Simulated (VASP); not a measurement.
# ZnPt3 (P4/mmm) in VASP: notebook, part 2 of 2

VASP 6.6.1.

## 3. Single point, PBEsol (14.15 Å³/atom)

Input file INCAR:

```
ALGO = Fast ; EDIFF = 1E-6
ENCUT = 520 ; GGA = PS
ISIF = 2 ; ISMEAR = 0
LASPH = True ; LCHARG = True
LELF = True ; LREAL = False
LVHAR = True ; LWAVE = False
NBANDS = 29 ; NELM = 60
PREC = Accurate ; SIGMA = 0.15
```

Input file KPOINTS:

```
k-points
0
Gamma
  12 12 12
```

Input file POSCAR:

```
ZnPt3
1.0
    3.9437783075      0.0000000000      0.0000000000
    0.0000000000      3.9437783075      0.0000000000
    0.0000000000      0.0000000000      3.6401073778
Zn Pt
1 3
Direct
    0.0000000000      0.0000000000      0.0000000000
    0.0000000000      0.5000000000      0.5000000000
    0.5000000000      0.0000000000      0.5000000000
    0.5000000000      0.5000000000      0.0000000000
```

Potentials or basis: VASP PAW PBE potentials, release 64 (Zn, Pt).

The run is started by

```console
cat potpaw_PBE.64/Zn/POTCAR potpaw_PBE.64/Pt/POTCAR > POTCAR
mpirun -np 1 vasp_std > vasp.out
```

OUTCAR:

```text
EDIFF = 1E-6
   ENCUT = 520
   GGA = PS
   ISIF = 2
   ISMEAR = 0
   LASPH = True
   LREAL = False
   NELM = 60
   PREC = Accurate

 ion  position               nearest neighbor table
   1  0.000  0.000  0.000-   2 2.68   3 2.68   2 2.68   3 2.68   2 2.68   2 2.68   3 2.68   3 2.68
                             4 2.79   4 2.79   4 2.79   4 2.79
   2  0.000  0.500  0.500-   1 2.68   4 2.68   1 2.68   4 2.68   1 2.68   1 2.68   4 2.68   4 2.68
                             3 2.79   3 2.79   3 2.79   3 2.79
   3  0.500  0.000  0.500-   1 2.68   4 2.68   1 2.68   4 2.68   4 2.68   4 2.68   1 2.68   1 2.68
                             2 2.79   2 2.79   2 2.79   2 2.79
   4  0.500  0.500  0.000-   2 2.68   3 2.68   2 2.68   3 2.68   3 2.68   3 2.68   2 2.68   2 2.68
                             1 2.79   1 2.79   1 2.79   1 2.79

  LATTYP: Found a simple tetragonal cell.
 ALAT       =     3.9437783075
 C/A-ratio  =     0.9230000000

  Lattice vectors:

 A1 = (   3.9437783075,   0.0000000000,   0.0000000000)
 A2 = (   0.0000000000,   3.9437783075,   0.0000000000)
 A3 = (   0.0000000000,   0.0000000000,   3.6401073778)

Analysis of symmetry for initial positions (statically):
=====================================================================
 Subroutine PRICEL returns:
 Original cell was already a primitive cell.

 Routine SETGRP: Setting up the symmetry group for a
 simple tetragonal supercell.

 Subroutine GETGRP returns: Found 16 space group operations
 (whereof 16 operations were pure point group operations)
 out of a pool of 16 trial point group operations.

The static configuration has the point symmetry D_4h.

Analysis of symmetry for dynamics (positions and initial velocities):
=====================================================================
 Subroutine PRICEL returns:
 Original cell was already a primitive cell.

 Routine SETGRP: Setting up the symmetry group for a
 simple tetragonal supercell.

[... 127 lines left out ...]
     AMIX     =   0.40;   BMIX     =  1.00
     AMIX_MAG =   1.60;   BMIX_MAG =  1.00
  volume/ion in A,a.u.               =      14.15        95.52
  Fermi-wavevector in a.u.,A,eV,Ry     =   1.481989  2.800552 29.882343  2.196290
  Thomas-Fermi vector in A             =   2.595830
   LORBIT       =      0    0 simple, 1 ext, 2 COOP (PROOUT), +10 PAW based schemes
   GGA     = PS    functional components
   LHFCALC =     F    Hartree Fock is set to
   AEXX    =    0.0000 exact exchange contribution
   IVDW    =     0    specifies the selected vdW correction
   LEPSILON=     F    determine dielectric tensor
   LRPA    =     F    only Hartree local field effects (RPA)
 non-spin polarized calculation
 RMM-DIIS sequential band-by-band and
 Gauss-broadening in eV      SIGMA  =   0.15
  energy-cutoff  :      520.00
  volume of cell :       56.62
 maximum number of plane-waves:      1558
 NGX is ok and might be reduce to    30
   NGX = 15   NGY = 15   NGZ = 13

 number of electron      42.0000000 magnetization

 Free energy of the ion-electron system (eV)
  ---------------------------------------------------
  ext. energy  EPLUGINS =         0.00000000
  ---------------------------------------------------
  free energy    TOTEN  =       -23.66488128 eV

  energy without entropy =      -23.62902416  energy(sigma->0) =      -23.64695272

 E-fermi :   9.7312     XC(G=0): -13.5426

 val. band max:        9.7284757078   @ k =   0.5000   0.1667   0.4167
 cond. band min:       9.7316040572   @ k =   0.4167   0.0000   0.3333
 fundamental gap:      0.0031283494
 Fermi energy:         9.7311991266

 k-point     1 :       0.0000    0.0000    0.0000
  band No.  band energies     occupation
      1      -0.9002      2.00000
      2       2.0192      2.00000
      3       2.0244      2.00000
      4       2.1874      2.00000
      5       2.2988      2.00000
      6       2.3236      2.00000
[... 757 lines left out ...]
     28      20.9885      0.00000
     29      21.6407      0.00000

 [... further k-points ...]

------------------------ aborting loop because EDIFF is reached ----------------------------------------

  FORCE on cell =-STRESS in cart. coord.  units (eV):
  Direction    XX          YY          ZZ          XY          YZ          ZX
  --------------------------------------------------------------------------------------
  -------------------------------------------------------------------------------------
  Total        1.9488528      1.9488528      4.4444784      0.0000000      0.0000000      0.0000000
  in kB       55.1506252     55.1506252    125.7743850      0.0000000      0.0000000      0.0000000
  external PRESSURE =      78.6918785 kB  Pullay stress =       0.0000000 kB

 VOLUME and BASIS-vectors are now :
 -----------------------------------------------------------------------------
  energy-cutoff  :      520.00
  volume of cell :       56.62
      direct lattice vectors                 reciprocal lattice vectors
     3.943778308  0.000000000  0.000000000     0.253563949  0.000000000  0.000000000
     0.000000000  3.943778308  0.000000000     0.000000000  0.253563949  0.000000000
     0.000000000  0.000000000  3.640107378     0.000000000  0.000000000  0.274717171

 POSITION                                       TOTAL-FORCE (eV/Angst)
 -----------------------------------------------------------------------------------
      0.00000      0.00000      0.00000         0.000000      0.000000      0.000000
      0.00000      1.97189      1.82005         0.000000      0.000000      0.000000
      1.97189      0.00000      1.82005         0.000000      0.000000      0.000000
      1.97189      1.97189      0.00000         0.000000      0.000000      0.000000
 -----------------------------------------------------------------------------------
    total drift:                                0.000000      0.000000     -0.000000

  FREE ENERGIE OF THE ION-ELECTRON SYSTEM (eV)
  ---------------------------------------------------
  free  energy   TOTEN  =       -23.6648812823 eV

  energy  without entropy=      -23.6290241567  energy(sigma->0) =      -23.64695272
```

OSZICAR:

```text
N       E                     dE             d eps       ncg     rms          rms(c)
DAV:   1     0.324798810357E+03    0.32480E+03   -0.21063E+04 11448   0.178E+03
DAV:   2    -0.184515155432E+01   -0.32664E+03   -0.30923E+03 11810   0.396E+02
DAV:   3    -0.246923482626E+02   -0.22847E+02   -0.22134E+02 12472   0.101E+02
DAV:   4    -0.251028487812E+02   -0.41050E+00   -0.40966E+00 12873   0.135E+01
DAV:   5    -0.251089770470E+02   -0.61283E-02   -0.61279E-02 12401   0.171E+00    0.229E+01
RMM:   6    -0.238168116298E+02    0.12922E+01   -0.25046E+00 11523   0.109E+01    0.120E+01
RMM:   7    -0.236962198398E+02    0.12059E+00   -0.40135E-01 12201   0.370E+00    0.439E+00
RMM:   8    -0.236789273351E+02    0.17293E-01   -0.10678E-01 12054   0.210E+00    0.154E+00
RMM:   9    -0.236650029223E+02    0.13924E-01   -0.21193E-02 12269   0.949E-01    0.179E-01
RMM:  10    -0.236648893084E+02    0.11361E-03   -0.20457E-03 13537   0.311E-01    0.100E-01
RMM:  11    -0.236648807406E+02    0.85678E-05   -0.38185E-04 13656   0.139E-01    0.708E-02
RMM:  12    -0.236648812778E+02   -0.53723E-06   -0.11241E-04 13042   0.702E-02    0.253E-02
RMM:  13    -0.236648806687E+02    0.60914E-06   -0.33068E-05 12879   0.436E-02    0.906E-03
RMM:  14    -0.236648812969E+02   -0.62824E-06   -0.10742E-05 11769   0.219E-02    0.339E-03
RMM:  15    -0.236648812823E+02    0.14610E-07   -0.22137E-06  7467   0.862E-03
   1 F= -.23664881E+02 E0= -.23646953E+02  d E =-.358571E-01
```

Run time: 3 min. Hardware: 1 thread of Intel Xeon Platinum 8488C (Sapphire Rapids), shared host; peak memory 0.38 GiB.

What came out:

```
Free energy            : -23.6649 eV
Pressure               : 7.9 GPa
Band gap on the k mesh : zero (bands 21 and 22 overlap by 1.21 eV)
```

Levels at points of the mesh, in eV from the Fermi level:
```
           k point  band 17  band 18  band 19  band 20  band 21  band 22  band 23  band 24  band 25  band 26
(0.00, 0.00, 0.00)    -0.42     0.30     0.38     0.56     0.56     1.05     1.05     2.12     7.06     7.68
(0.50, 0.00, 0.00)    -2.29    -2.04    -1.90    -1.75    -0.51     1.05     5.42     6.38     6.57     7.64
(0.50, 0.50, 0.00)    -2.71    -2.65    -1.89    -1.73    -1.61    -0.18     1.60     1.60     9.00    11.09
(0.00, 0.00, 0.50)    -2.35    -2.35    -2.11    -1.65    -0.97     0.39     4.71     7.10     7.10     7.27
(0.50, 0.00, 0.50)    -2.36    -2.33    -1.54    -1.29    -1.13     0.20     2.36     2.37     8.00    10.03
(0.50, 0.50, 0.50)    -1.45    -1.30    -1.30    -1.12    -0.42     0.20     0.20     0.64     4.67     5.22
```

Caveat: the cell stands under pressure; the PAW data sets were made with another functional, which shifts forces and pressure a little; spin-orbit coupling is left out, which moves the levels of the heavy elements.
